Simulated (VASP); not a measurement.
## A VASP study of FeSi (SCAN): structure first, properties next

How well does SCAN reproduce what experiment finds for FeSi? The cell is relaxed first, and properties follow on it. The steps: full relaxation (SCAN), second relaxation, density, ELF and potential (SCAN), band structure (SCAN), total and projected DOS (SCAN), volume scan with SCAN, fit for SCAN, independent-particle dielectric function (SCAN), band structure (HSE06) and band structure (TB-mBJ). Left out of this account: 1 further run (phonons: its modes failed a check). The start is a cell from a database of measured crystal structures.

Calculated with VASP 6.6.1; SCAN, spin-polarised from a ferromagnetic start; plane waves and PAW (Fe, Si), in the first sound run; inputs show where later runs differ.

The experiments to compare with:

“Evolving Highly Active Oxidic Iron(III) Phase from Corrosion of Intermetallic Iron Silicide to Master Efficient Electrocatalytic Water Oxidation and Selective Oxygenation of 5‐Hydroxymethylfurfural” (2021, pmc:11468827) reports for FeSi, cubic B20 (FeSi type), by powder X-ray diffraction with Rietveld refinement (phase-pure, arc-melted from the elements in 1:1 ratio): lattice constant a (cubic lattice parameter a) 4.48768 ± 6e-05 Å.

“Electron-phonon interaction and spectral weight transfer in Fe1-xCoxSi” (2009, arxiv:0901.1014) reports for FeSi, cubic FeSi (B20), by spectroscopic ellipsometry (tri-arc Czochralski single crystal, 7 K): band gap (direct optical gap) 73 meV [from linear extrapolation of (ε2ω²)² after phonon subtraction].

Report form: the programs' logs are mostly left out.

The database entry behind the starting cell differs from later determinations by our own check (an axis about 1.4 % long against later determinations), so it need not match the best structure at ambient conditions.

**1. The starting structure**

Before any relaxation, the start is as follows. The structure is cubic, space group P2_13 (No. 198). Conventional cell: a = 4.551 Å, b = 4.551 Å, c = 4.551 Å, α = 90.00°, β = 90.00°, γ = 90.00°. Fe has 7 Si at 2.32 to 2.55 Å nearest. Nearest to Si lie 7 Fe at 2.32 to 2.55 Å. Farther neighbours are not listed.

As a file:

```cif
data_structure
_symmetry_space_group_name_H-M 'P 1'
_symmetry_Int_Tables_number 1
_cell_length_a 4.5507
_cell_length_b 4.5507
_cell_length_c 4.5507
_cell_angle_alpha 90.000
_cell_angle_beta 90.000
_cell_angle_gamma 90.000
_cell_volume 94.24
loop_
_atom_site_label
_atom_site_type_symbol
_atom_site_fract_x
_atom_site_fract_y
_atom_site_fract_z
_atom_site_occupancy
Fe1 Fe 0.13652 0.13652 0.13652 1
Fe2 Fe 0.36348 0.86348 0.63652 1
Fe3 Fe 0.63652 0.36348 0.86348 1
Fe4 Fe 0.86348 0.63652 0.36348 1
Si5 Si 0.84240 0.84240 0.84240 1
Si6 Si 0.65760 0.15760 0.34240 1
Si7 Si 0.34240 0.65760 0.15760 1
Si8 Si 0.15760 0.34240 0.65760 1
```

**2. Full relaxation (SCAN)**

The start need not lie at this functional's minimum. ISIF = 3 frees volume, shape and positions, and EDIFFG sets the threshold on forces and stress at which the search stops. SCAN adds the kinetic-energy density; it is numerically more delicate than r2SCAN.

File INCAR:

```
SYSTEM = FeSi
PREC = Accurate
ENCUT = 400
EDIFF = 1E-06
NELM = 100
ISMEAR = 0
SIGMA = 0.05
LREAL = .FALSE.
ALGO = Normal
METAGGA = SCAN
LASPH = .TRUE.
NBANDS = 43
ISPIN = 2
MAGMOM = 3 3 3 3 0 0 0 0
LMAXMIX = 4
LORBIT = 11
LWAVE = .FALSE.
LCHARG = .FALSE.
KPAR = 4
IBRION = 2
NSW = 60
ISIF = 3
EDIFFG = -0.01
```

File POSCAR:

```
FeSi
1.0
    4.5507000000      0.0000000000      0.0000000000
    0.0000000000      4.5507000000      0.0000000000
    0.0000000000      0.0000000000      4.5507000000
Fe Si
4 4
Direct
    0.1365200000      0.1365200000      0.1365200000
    0.3634800000      0.8634800000      0.6365200000
    0.6365200000      0.3634800000      0.8634800000
    0.8634800000      0.6365200000      0.3634800000
    0.8424000000      0.8424000000      0.8424000000
    0.6576000000      0.1576000000      0.3424000000
    0.3424000000      0.6576000000      0.1576000000
    0.1576000000      0.3424000000      0.6576000000
```

File KPOINTS:

```
Automatic mesh
0
Gamma
6 6 6
0 0 0
```

Potentials, in the order of the species: Fe and Si (PBE family, release 64).

Run with:

```bash
mpirun -np 4 vasp_std
```

Elapsed: 23 min, on 4 MPI ranks of AMD EPYC 7R43, shared host; peak memory 0.96 GiB.

The magnetic state follows from one typed start and may not be the lowest. SCAN-type functionals tend to overstate the moments of itinerant magnets. The PAW data sets were made with PBE, which is usual practice but a small mismatch for other functionals. After so large a change of volume the plane waves of the start cell no longer fit, so the final stress carries a basis-set error. The run keeps the 12 symmetry operations of its start, so it cannot find a distortion of lower symmetry.

Relaxation path:

| step | energy less that of the first step (eV) | largest force (eV/Å) | pressure (GPa) | volume (Å³) |
| --- | --- | --- | --- | --- |
| 1 | 0.0000 | 0.1298 | -16.41 | 94.24 |
| 2 | 0.1790 | 0.8237 | 26.99 | 78.73 |
| 3 | -0.4431 | 0.2585 | -0.73 | 86.69 |
| 4 | -0.4432 | 0.2707 | -0.06 | 86.44 |
| 5 | -0.4427 | 0.2781 | 0.36 | 86.29 |
| 6 | -0.4567 | 0.1335 | 0.35 | 86.13 |
| 7 | -0.4609 | 0.0538 | 0.34 | 86.01 |
| 8 | -0.4612 | 0.0335 | 0.34 | 85.97 |
| 9 | -0.4612 | 0.0366 | 0.36 | 85.97 |
| 10 | -0.4619 | 0.0048 | -0.61 | 86.30 |
| 11 | -0.4619 | 0.0111 | -0.40 | 86.22 |
| 12 | -0.4618 | 0.0204 | -0.13 | 86.13 |
| 13 | -0.4618 | 0.0039 | -0.01 | 86.08 |

| conventional cell, symmetrised | before | after | change |
| --- | --- | --- | --- |
| a (Å) | 4.551 | 4.415 | -3.0 % |
| b (Å) | 4.551 | 4.415 | -3.0 % |
| c (Å) | 4.551 | 4.415 | -3.0 % |
| volume (Å³/atom) | 11.78 | 10.76 | -8.7 % |

The atoms that moved most (Å, as changes of fractional coordinates times the final cell):

| atom | dx | dy | dz | length |
| --- | --- | --- | --- | --- |
| Fe2 | -0.015 | -0.015 | 0.015 | 0.026 |
| Fe3 | 0.015 | -0.015 | -0.015 | 0.026 |
| Fe4 | -0.015 | 0.015 | -0.015 | 0.026 |
| Fe1 | 0.015 | 0.015 | 0.015 | 0.026 |
| Si6 | -0.010 | -0.010 | 0.010 | 0.018 |
| Si7 | 0.010 | -0.010 | -0.010 | 0.018 |
| Si8 | -0.010 | 0.010 | -0.010 | 0.018 |
| Si5 | 0.010 | 0.010 | 0.010 | 0.018 |

Final coordinates:

```xyz
8
Lattice="4.4154 0.0000 0.0000 0.0000 4.4154 0.0000 0.0000 0.0000 4.4154" Properties=species:S:1:pos:R:3 pbc="T T T"
Fe    0.6176    0.6176    0.6176
Fe    1.5901    3.7978    2.8253
Fe    2.8253    1.5901    3.7978
Fe    3.7978    2.8253    1.5901
Si    3.7297    3.7297    3.7297
Si    2.8934    0.6857    1.5220
Si    1.5220    2.8934    0.6857
Si    0.6857    1.5220    2.8934
```

Numbers from this step:

| Item | Value |
| --- | --- |
| electrons | 48 |
| bands | 43 |
| irreducible k-points | 24 |
| symmetry operations | 12 |
| free energy (TOTEN) | -115.4990 eV |
| energy at zero smearing | -115.4967 eV |
| Fermi energy | 10.11 eV |
| pressure | -0.01497 GPa |
| moment of the cell, from the last line of the log | 4.115 μB |
| metallic | yes |
| SCF cycles over all ionic steps | 168 |

Spin moment in the PAW sphere by atom:

| atom | spin moment in the PAW sphere (μB) |
| --- | --- |
| Fe1 | 1.20 |
| Fe2 | 1.20 |
| Fe3 | 1.20 |
| Fe4 | 1.20 |
| Si5 | -0.09 |
| Si6 | -0.09 |
| Si7 | -0.09 |
| Si8 | -0.09 |

It ends with a largest force of 0.004 eV/Å and a pressure of -0.01 GPa. The volume lies -8.7 % from that of the database's start, which holds the thermal and zero-point expansion of its experiment.

**3. Second relaxation**

A relaxation keeps the plane waves of the cell it began with, so it is repeated from the new cell, on a basis made for it.

INCAR is that of step 2.

File POSCAR:

```
FeSi
1.0
    4.4153816544      0.0000000000      0.0000000000
    0.0000000000      4.4153816544      0.0000000000
    0.0000000000      0.0000000000      4.4153816544
Fe Si
4 4
Direct
    0.1398806888      0.1398806888      0.1398806888
    0.3601193112      0.8601193112      0.6398806888
    0.6398806888      0.3601193112      0.8601193112
    0.8601193112      0.6398806888      0.3601193112
    0.8447062857      0.8447062857      0.8447062857
    0.6552937143      0.1552937143      0.3447062857
    0.3447062857      0.6552937143      0.1552937143
    0.1552937143      0.3447062857      0.6552937143
```

KPOINTS is that of step 2.

Run with:

```bash
mpirun -np 4 vasp_std
```

Run time: 2.2 min. Hardware: 4 MPI ranks; peak memory 0.86 GiB.

Little changed from the start: no atom moved by 0.005 Å and no cell edge by 0.1 %.

This step gave:

| Property | Result |
| --- | --- |
| free energy (TOTEN) | -115.4844 eV |
| energy at zero smearing | -115.4821 eV |
| pressure | -0.1306 GPa |
| SCF cycles over all ionic steps | 19 |

It ends with a largest force of 0.004 eV/Å and a pressure of -0.13 GPa. The volume moved by under 0.01 %: the run met its threshold at the first step.

**4. Density, ELF and potential (SCAN)**

The relaxed cell gets a fresh self-consistent run, on a basis set for its own volume, to fix the density and to check the remaining stress.

Edit INCAR of step 3 so:

```diff
@@ -17,7 +17,5 @@
 LWAVE = .FALSE.
-LCHARG = .FALSE.
-KPAR = 4
-IBRION = 2
-NSW = 60
-ISIF = 3
-EDIFFG = -0.01
+LCHARG = .TRUE.
+ISIF = 2
+LELF = .TRUE.
+LVHAR = .TRUE.
```

POSCAR is that of step 3.

KPOINTS is that of step 3.

Run with:

```bash
mpirun -np 4 vasp_std
```

It took 2.2 min on 4 MPI ranks; peak memory 0.48 GiB; 8.6 min of CPU time.

With spin, VASP writes an ELF for each channel.

Numbers from this step:

- SCF cycles: 19
- bands: 44

Valence electrons inside each PAW sphere by angular momentum. Sphere charges, by row:

| atom | s (e) | p (e) | d (e) | tot (e) |
| --- | --- | --- | --- | --- |
| Fe1 | 0.464 | 0.693 | 6.565 | 7.723 |
| Fe2 | 0.464 | 0.693 | 6.565 | 7.723 |
| Fe3 | 0.464 | 0.693 | 6.565 | 7.723 |
| Fe4 | 0.464 | 0.693 | 6.565 | 7.723 |
| Si5 | 0.73 | 0.92 | 0 | 1.651 |
| Si6 | 0.73 | 0.92 | 0 | 1.651 |
| Si7 | 0.73 | 0.92 | 0 | 1.651 |
| Si8 | 0.73 | 0.92 | 0 | 1.651 |

Spin density in the ac plane at fractional y = 0.140, with atoms of Fe and Si within 0.2 Å of it.

Ten even steps from '_' (0.0 e/Å³) to '@' (1.7 e/Å³), each cell a mean:
```
____________________________
____________________________
____________________________
____________________________
____________________________
____________________________
____________________________
____________________________
____________________________
__......____________________
..==++--..__________________
--%%@@++..__________________
::**%%==..__________________
..::--..____________________
```
Columns run along a (4.4 Å), rows up along c (4.4 Å). Atoms in or near the plane, at fractional coordinates: Fe at (0.14, 0.14), Si at (0.66, 0.34).

Valence density in the ac plane at fractional y = 0.140, with atoms of Fe and Si within 0.2 Å of it. It is the smooth field of the valence electrons, not physical close to the nuclei.

Ten steps, logarithmic in the rise over the least value, from '_' (-0.1 e/Å³) to '@' (7.5 e/Å³), each cell a mean:
```
========----------======--==
========--------========----
--======--------========----
--==========------==--------
--==========----------------
----================--------
----==================------
------------====------------
--======--======::__::====--
==****++========::..--======
**%%%%##++======----========
##@@@@%%**==================
##@@@@%%**==------==========
++####**==----------------==
```
Columns run along a (4.4 Å), rows up along c (4.4 Å). Atoms in or near the plane, at fractional coordinates: Fe at (0.14, 0.14), Si at (0.66, 0.34).

Electrostatic potential energy in the ac plane at fractional y = 0.140, with atoms of Fe and Si within 0.2 Å of it. With pseudopotentials it is smooth inside the atoms' cores, unlike the true potential.

Values in eV, 14 rows by 14 columns, each cell a mean:
```
 -5  -9 -10  -7  -2   0   0  -1  -3  -4  -4  -2  -1  -1
 -2  -3  -3  -2   0   0   0  -2  -5  -6  -5  -3  -1  -1
 -2  -4  -4  -3  -1   0   0  -2  -4  -5  -4  -2  -1  -1
 -4  -7  -9  -7  -4  -2   0  -1  -2  -2  -2  -1  -1  -1
 -5  -9 -11  -9  -6  -2  -1   0  -1  -1  -1   0   0  -1
 -4  -7  -9  -7  -5  -2  -1  -2  -4  -5  -4  -2  -1  -1
 -1  -3  -4  -3  -2  -1  -3  -8 -20 -27 -20  -8  -3  -1
  0  -1  -2  -1   0  -1  -6 -24 -56 -68 -56 -22  -6  -1
 -2  -4  -5  -3  -1  -2 -10 -41 -76 -77 -76 -39  -9  -2
-10 -15 -16 -12  -6  -3  -9 -37 -74 -77 -73 -35  -9  -5
-17 -23 -25 -20 -13  -5  -6 -19 -49 -60 -48 -18  -7  -8
-21 -28 -30 -25 -16  -5  -2  -5 -12 -16 -12  -5  -4 -10
-20 -26 -28 -23 -14  -4   0  -1  -3  -4  -3  -1  -2  -9
-14 -20 -21 -17  -9  -1   0   0  -1  -2  -2   0  -1  -5
```
Columns run along a (4.4 Å; values clipped at the 3rd and 97th percentile), rows up along c (4.4 Å). Atoms in or near the plane, at fractional coordinates: Fe at (0.14, 0.14), Si at (0.66, 0.34).

In this run the pressure is -0.13 GPa, small enough to go on.

**5. Band structure (SCAN)**

The mesh alone shows little of the dispersion and can miss band extrema, so KPOINTS_OPT adds a path through the symmetry points after the self-consistent cycle.

File INCAR:

```
SYSTEM = FeSi
PREC = Accurate
ENCUT = 400
EDIFF = 1E-06
NELM = 100
ISMEAR = 0
SIGMA = 0.05
LREAL = .FALSE.
ALGO = Normal
METAGGA = SCAN
LASPH = .TRUE.
NBANDS = 51
ISPIN = 2
MAGMOM = 1.199 1.199 1.199 1.199 -0.086 -0.086 -0.086 -0.086
LMAXMIX = 4
LORBIT = 11
LWAVE = .FALSE.
LCHARG = .FALSE.
KPAR = 4
```

POSCAR is that of step 4.

KPOINTS is that of step 4.

File KPOINTS_OPT:

```
Line mode
12
Line-mode
Reciprocal
  0.00000000   0.00000000   0.00000000 GAMMA
  0.00000000   0.50000000   0.00000000 X

  0.00000000   0.50000000   0.00000000 X
  0.50000000   0.50000000   0.00000000 M

  0.50000000   0.50000000   0.00000000 M
  0.00000000   0.00000000   0.00000000 GAMMA

  0.00000000   0.00000000   0.00000000 GAMMA
  0.50000000   0.50000000   0.50000000 R

  0.50000000   0.50000000   0.50000000 R
  0.00000000   0.50000000   0.00000000 X

  0.50000000   0.50000000   0.00000000 M
  0.50000000   0.50000000   0.50000000 R
```

Run with:

```bash
mpirun -np 4 vasp_std
```

Wall time 4.7 min (4 MPI ranks); peak memory 1.2 GiB; 19 min of CPU time.

Numbers from this step:

```
SCF cycles : 17
bands      : 51
pressure   : -0.1421 GPa
```

Spin up. The electronic bands at the labelled points (eV, zero at the Fermi level; # counts the bands kept):

| point | #22 | #23 | #24 | #25 | #26 | #27 | #28 | #29 |
| --- | --- | --- | --- | --- | --- | --- | --- | --- |
| Γ | -1.15 | -1.15 | -0.23 | -0.23 | -0.23 | 2.90 | 2.90 | 2.90 |
| 0.45 of the way | -1.12 | -0.95 | -0.52 | -0.40 | 0.67 | 1.95 | 2.01 | 2.30 |
| X | -0.95 | -0.95 | -0.73 | -0.73 | 1.06 | 1.06 | 1.66 | 1.66 |
| 0.45 of the way | -1.09 | -1.09 | -0.59 | -0.59 | 0.95 | 0.95 | 2.55 | 2.55 |
| M | -1.39 | -1.39 | -0.13 | -0.13 | 0.57 | 0.57 | 2.39 | 2.39 |
| 0.45 of the way | -1.23 | -0.98 | -0.83 | -0.39 | 0.87 | 1.76 | 2.27 | 2.45 |
| Γ | -1.15 | -1.15 | -0.23 | -0.23 | -0.23 | 2.90 | 2.90 | 2.90 |
| 0.55 of the way | -1.44 | -1.16 | -0.83 | -0.38 | 0.41 | 1.45 | 2.13 | 3.50 |
| R | -1.46 | -1.46 | -0.41 | -0.41 | -0.41 | -0.41 | 5.87 | 5.87 |
| 0.45 of the way | -1.33 | -1.33 | -0.61 | -0.61 | 0.61 | 0.61 | 2.99 | 2.99 |
| X | -0.95 | -0.95 | -0.73 | -0.73 | 1.06 | 1.06 | 1.66 | 1.66 |
| jump to M | -1.39 | -1.39 | -0.13 | -0.13 | 0.57 | 0.57 | 2.39 | 2.39 |
| 0.45 of the way | -1.45 | -1.45 | -0.44 | -0.44 | 0.24 | 0.24 | 3.40 | 3.40 |
| R | -1.46 | -1.46 | -0.41 | -0.41 | -0.41 | -0.41 | 5.87 | 5.87 |

Of the projections kept (Fe, Si), the largest for each band there; the rest of the weight can lie on other orbitals:

| point | #22 | #23 | #24 | #25 | #26 | #27 | #28 | #29 |
| --- | --- | --- | --- | --- | --- | --- | --- | --- |
| Γ | Fe 0.99 | Fe 0.99 | Fe 0.95 | Fe 0.95 | Fe 0.95 | Fe 0.59 | Fe 0.59 | Fe 0.59 |
| X | Fe 0.98 | Fe 0.98 | Fe 0.96 | Fe 0.96 | Fe 0.88 | Fe 0.88 | Fe 0.81 | Fe 0.81 |
| M | Fe 0.98 | Fe 0.98 | Fe 0.90 | Fe 0.90 | Fe 0.86 | Fe 0.86 | Fe 0.76 | Fe 0.76 |
| Γ | Fe 0.99 | Fe 0.99 | Fe 0.95 | Fe 0.95 | Fe 0.95 | Fe 0.59 | Fe 0.59 | Fe 0.59 |
| R | Fe 0.99 | Fe 0.99 | Fe 0.95 | Fe 0.95 | Fe 0.95 | Fe 0.95 | Si 0.76 | Si 0.76 |
| X | Fe 0.98 | Fe 0.98 | Fe 0.96 | Fe 0.96 | Fe 0.88 | Fe 0.88 | Fe 0.81 | Fe 0.81 |

Spin down. Electronic bands along the path, in eV, zero at the Fermi level; # counts the bands kept:

| point | #18 | #19 | #20 | #21 | #22 | #23 | #24 | #25 |
| --- | --- | --- | --- | --- | --- | --- | --- | --- |
| Γ | -1.96 | 0.14 | 0.14 | 0.14 | 0.43 | 0.43 | 1.55 | 1.55 |
| 0.45 of the way | -1.55 | -0.27 | -0.05 | 0.30 | 0.41 | 0.43 | 1.18 | 1.42 |
| X | -0.92 | -0.92 | 0.02 | 0.02 | 0.41 | 0.41 | 1.06 | 1.06 |
| 0.45 of the way | -0.83 | -0.83 | -0.22 | -0.22 | 0.27 | 0.27 | 1.19 | 1.19 |
| M | -0.83 | -0.83 | -0.76 | -0.76 | 0.09 | 0.09 | 1.41 | 1.41 |
| 0.45 of the way | -1.23 | -0.45 | -0.29 | -0.10 | 0.25 | 0.36 | 1.04 | 1.37 |
| Γ | -1.96 | 0.14 | 0.14 | 0.14 | 0.43 | 0.43 | 1.55 | 1.55 |
| 0.55 of the way | -1.02 | -0.51 | -0.32 | -0.07 | -0.07 | 0.20 | 1.08 | 1.33 |
| R | -0.39 | -0.39 | -0.35 | -0.35 | -0.35 | -0.35 | 1.30 | 1.30 |
| 0.45 of the way | -0.75 | -0.75 | -0.33 | -0.33 | 0.05 | 0.05 | 1.20 | 1.20 |
| X | -0.92 | -0.92 | 0.02 | 0.02 | 0.41 | 0.41 | 1.06 | 1.06 |
| jump to M | -0.83 | -0.83 | -0.76 | -0.76 | 0.09 | 0.09 | 1.41 | 1.41 |
| 0.45 of the way | -0.65 | -0.65 | -0.59 | -0.59 | -0.01 | -0.01 | 1.28 | 1.28 |
| R | -0.39 | -0.39 | -0.35 | -0.35 | -0.35 | -0.35 | 1.30 | 1.30 |

Of the projections kept (Fe, Si), the largest for each band there; the rest of the weight can lie on other orbitals:

| point | #18 | #19 | #20 | #21 | #22 | #23 | #24 | #25 |
| --- | --- | --- | --- | --- | --- | --- | --- | --- |
| Γ | Fe 0.91 | Fe 0.98 | Fe 0.98 | Fe 0.98 | Fe 1.00 | Fe 1.00 | Fe 0.97 | Fe 0.97 |
| X | Fe 0.98 | Fe 0.98 | Fe 0.99 | Fe 0.99 | Fe 0.98 | Fe 0.98 | Fe 0.98 | Fe 0.98 |
| M | Fe 0.99 | Fe 0.99 | Fe 0.96 | Fe 0.96 | Fe 0.99 | Fe 0.99 | Fe 0.96 | Fe 0.96 |
| Γ | Fe 0.91 | Fe 0.98 | Fe 0.98 | Fe 0.98 | Fe 1.00 | Fe 1.00 | Fe 0.97 | Fe 0.97 |
| R | Fe 0.99 | Fe 0.99 | Fe 0.97 | Fe 0.97 | Fe 0.97 | Fe 0.97 | Fe 0.96 | Fe 0.96 |
| X | Fe 0.98 | Fe 0.98 | Fe 0.99 | Fe 0.99 | Fe 0.98 | Fe 0.98 | Fe 0.98 | Fe 0.98 |

There is no gap at this level.

Spin up: of the bands kept, 2 cross the Fermi level on this path. Spin down: of the bands kept, 5 cross the Fermi level on this path.

**6. Total and projected DOS (SCAN)**

Here the states are counted by energy and projected on the atoms. The mesh is finer than in the run before.

Edit INCAR of step 5 so:

```diff
@@ -5,3 +5,3 @@
 NELM = 100
-ISMEAR = 0
+ISMEAR = -5
 SIGMA = 0.05
@@ -19 +19,2 @@
 KPAR = 4
+NEDOS = 2001
```

POSCAR is that of step 5.

File KPOINTS:

```
Automatic mesh
0
Gamma
9 9 9
0 0 0
```

Run with:

```bash
mpirun -np 4 vasp_std
```

Wall time 4.4 min (4 MPI ranks); peak memory 1.1 GiB.

With tetrahedra the forces and stress of a metal are not exact derivatives of the energy.

This step gave:

- SCF cycles: 19
- irreducible k-points: 45
- free energy (TOTEN): -115.4807 eV
- pressure: -0.2832 GPa
- moment of the cell, from the last line of the log: 4.059 μB
- DOS at the Fermi level: 3.825 states/eV/cell

The density of states has structure finer than the step of the table below, so its rows give means over 1 eV, whole bins alone (the curve runs from -12.0 to 3.98 eV). Peaks (eV: height): total up -3.3: 7.69, -3.0: 6.33, -2.0: 5.53, -1.7: 7.21; total down -2.3: 10.0, -1.7: 5.19, 0.1: 5.49, 1.3: 6.65; Fe d up -3.3: 5.64, -3.0: 4.33, -2.0: 4.51, -1.7: 6.38; Fe d down -2.3: 5.96, 0.1: 4.86, 1.0: 5.01, 1.3: 5.87; Si p up -5.2: 0.546, -4.3: 0.592, -4.0: 0.466, -3.0: 0.426.

States under -12.0 eV and over 4.0 eV are left out. Density of states against energy, zero at the Fermi level; means over each step; 7 of 12 lines; values in states/eV/cell:

| energy (eV) | total up | total down | Fe d up | Fe d down | Si p up | Si p down | Fe p up |
| --- | --- | --- | --- | --- | --- | --- | --- |
| -11 | 0.777 | 0.804 | 0.0298 | 0.0295 | 0.0320 | 0.0337 | 0.0789 |
| -10 | 0.437 | 0.427 | 0.0310 | 0.0300 | 0.0240 | 0.0303 | 0.0466 |
| -9 | 1.05 | 0.986 | 0.130 | 0.104 | 0.0844 | 0.0802 | 0.0889 |
| -8 | 0.675 | 0.612 | 0.132 | 0.0964 | 0.0511 | 0.0484 | 0.0525 |
| -7 | 0.994 | 0.800 | 0.211 | 0.120 | 0.152 | 0.135 | 0.0658 |
| -6 | 1.37 | 1.34 | 0.399 | 0.275 | 0.235 | 0.272 | 0.0965 |
| -5 | 1.87 | 1.43 | 0.767 | 0.373 | 0.282 | 0.278 | 0.146 |
| -4 | 3.50 | 1.72 | 2.19 | 0.668 | 0.315 | 0.293 | 0.204 |
| -3 | 5.38 | 2.93 | 3.82 | 1.52 | 0.279 | 0.349 | 0.306 |
| -2 | 4.51 | 4.74 | 3.80 | 3.17 | 0.122 | 0.299 | 0.110 |
| -1 | 3.76 | 3.14 | 3.28 | 2.60 | 0.0724 | 0.0926 | 0.105 |
| 0 | 1.17 | 4.05 | 0.924 | 3.56 | 0.0558 | 0.0537 | 0.0519 |
| 1 | 1.28 | 1.98 | 0.816 | 1.78 | 0.118 | 0.0490 | 0.0805 |
| 2 | 1.39 | 1.48 | 0.754 | 1.13 | 0.130 | 0.0895 | 0.0683 |
| 3 | 1.75 | 1.94 | 0.719 | 1.20 | 0.225 | 0.145 | 0.0945 |

The finer mesh and the other smearing move the Fermi level by -0.00 eV from the 6×6×6 run, a small shift, which tests the Fermi level alone. Of the states within 0.3 eV of the Fermi level, the largest shares in the PAW spheres are Fe d 88 %. The rest lies in smaller channels or between the spheres.

[end of part 1 of 3]

[Lines on the potential files, build, host, timing and source positions are cut from VASP's logs without a mark.]

[Logs are printed without paths, hosts, clocks, repeated set-up lines and the standing remarks that a program may print on its own settings, such as how far it seeks lower states.]

[Hosts, paths, dates, database ids (printed as entryN), source tags and the programs' standing remarks are cut or masked in the printed files.]

[A measured line is paired with the nearest computed mode of its activity, which favours agreement.]

[In band tables of VASP the shares of atoms and orbitals are scaled to a sum of 1 inside the atoms' spheres.]
